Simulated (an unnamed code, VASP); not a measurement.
# La2O3: VASP beside the unnamed code, part 3 of 3

Wanted: the spread between two codes on one cell, functional and k mesh. The cell is taken from a series of runs on this material, whose earlier steps may have relaxed, scaled, displaced or heated it; both programs get it as it stands.

VASP 6.6.1 and the unnamed code.

So far: The starting structure; VASP: zone-centre phonons, LDA.

### 3. The unnamed code: zone-centre phonons, LDA

Level of this step: the unnamed code beside VASP: Kohn-Sham DFT, plane waves, LDA (unnamed code).

The unnamed code runs on its PAW soft_1 files.

The same cell, functional (in two slightly different forms) and mesh now go to the unnamed code, which takes its cutoff from its data sets.

Input file input.yaml:

```yaml
crystal:
  lattice:
    - [3.8460520086, 0.0, 0.0]
    - [-1.9230260043, 3.3307787437, 0.0]
    - [0.0, 0.0, 6.1887537829]
  atoms:
    - { symbol: O, position: [0.6666666767, 0.3333333233, 0.3574695898] }
    - { symbol: O, position: [0.3333333233, 0.6666666767, 0.6425304102] }
    - { symbol: O, position: [0.0, 0.0, 0.0] }
    - { symbol: La, position: [0.6666666648, 0.3333333352, 0.7530410342] }
    - { symbol: La, position: [0.3333333352, 0.6666666648, 0.2469589658] }
kpoints:
  mp_grid: { grid: [9, 9, 4] }
hamiltonian:
  xc: lda
  pseudopotentials: { kind: paw, paw: { folder: soft_1 }, xc_functional: pbe }
scf:
  occupations: { method: fixed }
output:
  eigenvalues: true
phonons:
  method: dfpt
  dielectric: true
  rigid_motions: translations
```

On the command line:

```
$ dft run input.yaml --threads 8 --pin off --max-ram 16384MiB --backend cpu --events-out ev --progress --plain --runs-dir out
```

Numbers of over 12 decimals in the logs are rounded to 6 here.

The log of the run:

```text
Engine: dft, aarch64-unknown-linux-gnu
Pseudopotentials: kind: paw
Pseudopotential: O, paw, valence charge 6, recommended cutoff 420 eV (normal), soft_1/O.paw
Pseudopotential: La, paw, valence charge 11, recommended cutoff 420 eV (normal), soft_1/La.paw
Functional definition: SPW92
  exchange = slater_x
  correlation = pw_c
Crystal: 5 atoms, lattice volume = 79.280 Å³
Basis set: ecut = 420 eV, 1545 PW (Γ), exchange–correlation on 54×54×90 points (8 copies of the dense FFT grid, shifted against one another)
Bands: 25, of which v1, the nominal top of the filled ones, is band 20 counted from 1 (19 counted from 0)
Symmetry: 12 space group operations
k-points: 95 of 324 (irreducible under 2 space group operations, time reversal used)
Non-local potential: O, projectors of the file, l = 0: 2, l = 1: 2, l = 2: 1
Non-local potential: La, projectors of the file, l = 0: 3, l = 1: 2, l = 2: 2, l = 3: 3
PAW form: soft (Blöchl's): semilocal exchange-correlation on the pseudo side does not see the compensation charge
PAW frozen core: O, regenerated for the run's functional, and the local potential with it (the file was generated under x = pbe(κ = 0.804, μ = 0.219515), c = pbe(β = 0.066725))
PAW frozen core: La, regenerated for the run's functional, and the local potential with it (the file was generated under x = pbe(κ = 0.804, μ = 0.219515), c = pbe(β = 0.066725))
PAW one-centre angular grid: O, 110 points (default); XC on 64 Gauss nodes
PAW one-centre angular grid: La, 590 points (default); XC on 64 Gauss nodes
Initial density: superposition of atomic densities (chi_scale 0.1, normalization cell, long waves kept (reshape's long-wave potential 0.04 eV rms))
Initial wavefunctions: pseudopotential atomic-orbital guess
Functional: x = slater, c = lda
SCF iter   1: F=—  HF=-13829.068064 eV  |F-HF|=—  |Δ(HF+E_count)|=         —  Δρ=7.24e-2  dr2=3.94e0  ethr=3.10e-3  ⟨swp⟩=4.1  Hψ=9569  notcnv=0  defer=148
preconditioner: auto → Resta (q_TF=auto, 2.434 Å⁻¹)  ε∞=5.7  [insulator: Δε(μ)=2.895 eV  Ē_g=11.551 eV  n_scr=22 (ndim 8)  ℏωp=25.0 eV  f_vac=0.000  ε∞_Penn≈5.7]
SCF iter   2: F=—  HF=-13828.467301 eV  |F-HF|=—  |Δ(HF+E_count)|=   6.01e-1  Δρ=3.49e-2  dr2=1.13e0  ethr=3.10e-3  ⟨swp⟩=4.9  Hψ=6165  notcnv=0  defer=185
SCF iter   3: F=—  HF=-13828.321868 eV  |F-HF|=—  |Δ(HF+E_count)|=   1.45e-1  Δρ=1.63e-2  dr2=2.81e-1  ethr=2.81e-3  ⟨swp⟩=2.2  Hψ=4260  notcnv=0  defer=168
SCF iter   4: F=—  HF=-13828.279370 eV  |F-HF|=—  |Δ(HF+E_count)|=   4.25e-2  Δρ=5.89e-3  dr2=3.11e-2  ethr=7.03e-4  ⟨swp⟩=4.3  Hψ=4559  notcnv=0  defer=262
SCF iter   5: F=—  HF=-13828.275696 eV  |F-HF|=—  |Δ(HF+E_count)|=   3.67e-3  Δρ=3.74e-3  dr2=1.07e-2  ethr=7.76e-5  ⟨swp⟩=4.4  Hψ=4403  notcnv=0  defer=279
SCF iter   6: F=—  HF=-13828.274365 eV  |F-HF|=—  |Δ(HF+E_count)|=   1.33e-3  Δρ=9.74e-4  dr2=7.61e-4  ethr=2.69e-5  ⟨swp⟩=2.6  Hψ=3412  notcnv=0  defer=279
SCF iter   7: F=—  HF=-13828.274692 eV  |F-HF|=—  |Δ(HF+E_count)|=   3.27e-4  Δρ=1.83e-4  dr2=3.20e-5  ethr=1.90e-6  ⟨swp⟩=2.8  Hψ=3790  notcnv=0  defer=280
SCF iter   8: F=—  HF=-13828.274698 eV  |F-HF|=—  |Δ(HF+E_count)|=   5.13e-6  Δρ=3.04e-5  dr2=1.05e-6  ethr=8.00e-8  ⟨swp⟩=2.1  Hψ=4047  notcnv=0  defer=279
SCF iter   9: F=—  HF=-13828.274698 eV  |F-HF|=—  |Δ(HF+E_count)|=   5.47e-7  Δρ=6.88e-6  dr2=3.88e-8  ethr=2.62e-9  ⟨swp⟩=2.2  Hψ=3682  notcnv=0  defer=264
SCF iter  10: F=—  HF=-13828.274698 eV  |F-HF|=—  |Δ(HF+E_count)|=   1.80e-9  Δρ=1.29e-6  dr2=1.49e-9  ethr=9.70e-11  ⟨swp⟩=2.0  Hψ=3916  notcnv=0  defer=264
SCF iter  11: F=-13828.274698 eV  HF=-13828.274698 eV  |F-HF|=1.82e-12  |Δ(HF+E_count)|=  8.37e-11  Δρ=2.27e-7  dr2=3.58e-11  ethr=1.00e-12  ⟨swp⟩=18.4  Hψ=20550  notcnv=0
SCF 1 converged in 11 iterations: F = -13828.274698 eV  dr2 = 3.58e-11
  greatest PAW one-centre occupation: 0.972 electrons in one spin orbital (limit 2), on the La atom at site 4 (counted from 0), in its partial waves of l = 0
NSCF: frozen V_eff on 4 k-points
DFPT response loops at Γ: preconditioner auto → Resta (q_TF=auto, 2.434 Å⁻¹)  ε∞=4.0 (no band partly filled); β = 1.00, the filter's whole step (`scf.mixing.beta` (0.50) is not read by the response loops at its default; to damp them type it under 1.00, their step now; it binds the ground state too); Broyden in place of MSR1
── the response to a field inside a basis, on 10×10×4 k-points: an SCF that follows is theirs, and a resumed run solves both again ──
Bands: 21, of which v1, the nominal top of the filled ones, is band 20 counted from 1 (19 counted from 0)
k-points: 110 of 400 (irreducible under 4 space group operations)
Initial density: handed on by an earlier stage of this run
Initial wavefunctions: pseudopotential atomic-orbital guess (no wavefunctions were taken with the density)
Eigensolver: Dense (110 Hₖ)
SCF iter   1: F=—  HF=-13828.268519 eV  |F-HF|=—  |Δ(HF+E_count)|=         —  Δρ=3.76e-4  dr2=2.28e-5  ethr=1.00e-1
preconditioner: auto → Resta (q_TF=auto, 2.434 Å⁻¹)  ε∞=5.5  [insulator: Δε(μ)=3.797 eV  Ē_g=11.782 eV  n_scr=22 (ndim 8)  ℏωp=25.0 eV  f_vac=0.015  ε∞_Penn≈5.5]
SCF iter   2: F=—  HF=-13828.268512 eV  |F-HF|=—  |Δ(HF+E_count)|=   6.90e-6  Δρ=1.55e-4  dr2=8.92e-6  ethr=5.71e-8
SCF iter   3: F=—  HF=-13828.268510 eV  |F-HF|=—  |Δ(HF+E_count)|=   1.83e-6  Δρ=8.36e-5  dr2=1.05e-6  ethr=2.23e-8
SCF iter   4: F=-13828.268510 eV  HF=-13828.268510 eV  |F-HF|=5.05e-8  |Δ(HF+E_count)|=   3.69e-7  Δρ=9.32e-6  dr2=5.91e-8  ethr=2.62e-9
SCF 1 converged in 4 iterations: F = -13828.268510 eV  dr2 = 5.91e-8
DFPT response loops at Γ: mixed as the last ones told, above
SCF converged after 11 iterations
Free energy (F): -13828.274698 eV
Harris-Foulkes:  -13828.274698 eV  (|F-HF|=1.82e-12)
Internal energy: -13828.274698 eV  (E = F + TS)
E sigma→0 (E₀):  -13828.274698 eV
Fermi energy:    9.711969 eV
--- Per-component energies (eV) ---
  E_band       = -4.052677
  E_kinetic    = 880.913482
  E_local      = -1467.659323  (includes V_loc(G=0)·N_el)
  E_nonlocal   = 344.604649
  E_hartree    = 545.328086
  E_xc         = -499.144580
  E_vxc        = -566.638901  (∫ρ·V_xc dr)
  E_paw        = -10943.143399  (= ΣΔE_a)
  E_vpaw       = -285.931239  (= ΣTr[D̂ρ^β])
  E_aug_tail   = 0.002335  (compensation charges beyond the density's cutoff)
  E_ewald      = -2690.110365
  E_core_change = 0.934417  (= ΣΔE_core)
  E_smearing   = -0.000000  (= −TS)
  E_closure    = -0.000000  (closes the sum)
  Σ components = -13828.274698   (vs F -13828.274698, Δ=0.00e0)
--- Band table (eV; the first three rows and the last of 95) ---
  k-point 0: bands = [... 16 lower, 7.8659, 9.2224, 9.2224, 9.5170, 13.8878, 14.3966, 14.3966, 14.8478, ... 1 higher]
  k-point 1: bands = [... 16 lower, 8.2343, 9.2138, 9.2627, 9.2627, 14.0436, 14.4593, 14.4593, 14.8601, ... 1 higher]
  k-point 2: bands = [... 16 lower, 8.6710, 8.7161, 9.3088, 9.3088, 14.3572, 14.5164, 14.5168, 14.5168, ... 1 higher]
  k-point 94: bands = [... 16 lower, 8.8825, 8.8995, 9.3749, 9.6659, 14.1885, 14.3086, 14.4788, 14.9615, ... 1 higher]
--- Phonons (Γ-DFPT): 6 representative perturbations + reference, on 95 of 324 k-points (Σ response iterations 23) ---
  k mesh reduced under 2 symmetry operations, with k and −k counted as one. Each operation leaves every solved perturbation unchanged. A smaller set is not considered because the run solves the response to a homogeneous field
  ASR residual: 1.225e-4 → 0.000e0 eV/Å²; symmetrization residual: 1.538e-6 eV/Å²
  ASR residual per site (eV/Å²): 1.22e-4 1.22e-4 9.56e-5 4.56e-5 4.56e-5
  Γ frequencies (cm⁻¹): 0.00 0.00 0.00 102.33 102.33 183.64 183.64 185.52 190.52 371.06 371.06 397.16 409.37 409.37 437.92
  ε∞ (high-frequency dielectric tensor):
        4.885861     0.000000    -0.000000
        0.000000     4.885861     0.000000
       -0.000000     0.000000     4.741207
  ε⁰ (static dielectric tensor: ions relaxed, cell fixed):
       25.512779    -0.000000    -0.000000
       -0.000000    25.512779    -0.000000
       -0.000000    -0.000000    27.434192
  ε⁰ − ε∞ (ionic part):
       20.626918    -0.000000    -0.000000
       -0.000000    20.626918    -0.000000
       -0.000000    -0.000000    22.692985
  softest optical mode at Γ: 102.33 cm⁻¹; the repairs (sum rule, projections) moved no ω² at Γ by more than (1.57 cm⁻¹)²
  Born effective charges Z* (e; rows j = field, columns β = displacement):
    site 0:
        -2.89945    0.00000    0.00000
        -0.00000   -2.89945    0.00000
         0.00000    0.00000   -2.47355
    site 1:
        -2.89945    0.00000    0.00000
        -0.00000   -2.89945    0.00000
         0.00000    0.00000   -2.47355
    site 2:
        -2.66703    0.00000    0.00000
         0.00000   -2.66703   -0.00000
         0.00000    0.00000   -2.64011
    site 3:
         4.23296   -0.00000   -0.00000
         0.00000    4.23296   -0.00000
        -0.00000   -0.00000    3.79360
    site 4:
         4.23296   -0.00000   -0.00000
         0.00000    4.23296   -0.00000
        -0.00000   -0.00000    3.79360
  Z* charge neutrality: 1.370e-3 e pre-enforcement
  solved inside a basis spanned on kpoints, on 10×10×4 k-points, its susceptibility summed on 12×12×6: ε∞ is read to err by 1.3e-2, Z* by 1.5e-2 e (field_mesh: kpoints solves on kpoints); Z* is corrected for what the basis lacks
  optical modes at Γ without the LO–TO term, one row a degenerate level:
      ω (cm⁻¹)  modes    IR ((D/Å)²/amu)
[...]
optical modes at Γ + LO–TO along q̂ = [1.0000, 0.0000, 0.0000]:
      ω (cm⁻¹)  modes    IR ((D/Å)²/amu)
[...]
optical modes at Γ + LO–TO along q̂ = [0.0000, 1.0000, 0.0000]:
      ω (cm⁻¹)  modes    IR ((D/Å)²/amu)
[...]
optical modes at Γ + LO–TO along q̂ = [0.0000, 0.0000, 1.0000]:
      ω (cm⁻¹)  modes    IR ((D/Å)²/amu)
        102.33      2             0.0000
        183.64      2            42.2428
        185.52      1             0.0000
        371.06      2            38.6662
        397.16      1             0.0000
        398.70      1             7.5107
        409.37      2             0.0000
        503.38      1            24.9667
```

Wall time 54 s (8 threads of Arm Neoverse V2, shared host); peak memory 1.2 GiB.

The column dr2 measures how far the density is from self-consistency, as an energy; F and HF (Harris–Foulkes) agree once it is small.

### 4. Differences

Known differences besides the potentials themselves: the two LDA forms differ slightly; fixed occupations in the unnamed code, narrow Gaussian smearing in VASP; VASP's response is taken on the typed mesh, the unnamed code refines its own for the field response alone; the cutoff is 420 eV in the unnamed code and 600 eV in VASP; VASP's log shows a relativistic correction to its local exchange, the unnamed code's none. Total energies have different zeros and are not compared.

Compared:

| quantity | unnamed code | VASP | difference |
| --- | --- | --- | --- |
| ε∞ xx | 4.89 | 4.89 | -0.08 % |
| ε∞ yy | 4.89 | 4.89 | -0.08 % |
| ε∞ zz | 4.74 | 4.74 | -0.08 % |
| Born charge of O1 (mean of the diagonal) (e) | -2.76 | -2.75 | -0.01 |
| Born charge of La4 (mean of the diagonal) (e) | 4.09 | 4.08 | +0.01 |
| optical mode 1 to 2 (cm⁻¹) | 102.3 | 102.4 | -0.07 % |
| optical mode 3 to 4 (cm⁻¹) | 183.6 | 183.4 | +0.10 % |
| optical mode 5 (cm⁻¹) | 185.5 | 185.8 | -0.16 % |
| optical mode 6 (cm⁻¹) | 190.5 | 191.2 | -0.37 % |
| optical mode 7 to 8 (cm⁻¹) | 371.1 | 370.8 | +0.07 % |
| optical mode 9 (cm⁻¹) | 397.2 | 396.7 | +0.12 % |
| optical mode 10 to 11 (cm⁻¹) | 409.4 | 409.0 | +0.10 % |
| optical mode 12 (cm⁻¹) | 437.9 | 438.3 | -0.08 % |

Modes are paired by rising frequency, not by their patterns, so a pair may set unlike modes beside each other; they are those without the splitting of longitudinal modes.

### 5. Summary of results

```json
{
  "r.m.s. difference of the optical zone-centre modes, each program's sorted by frequency (zone-centre phonons, LDA)": "0.35 cm⁻¹"
}
```

In words: The r.m.s. difference of the optical zone-centre modes, each program's sorted by frequency is 0.35 cm⁻¹ (zone-centre phonons, LDA). How closely two codes agree says nothing of how well the functional describes the real material.

[Lines on the potential files, build, host, timing and source positions are cut from VASP's logs without a mark.]

[Logs are printed without paths, hosts, clocks, repeated set-up lines and the standing remarks that a program may print on its own settings, such as how far it seeks lower states.]

[Hosts, paths, dates, database ids (printed as entryN), source tags and the programs' standing remarks are cut or masked in the printed files.]

[VASP runs that did not converge can be left out without a line of their own.]
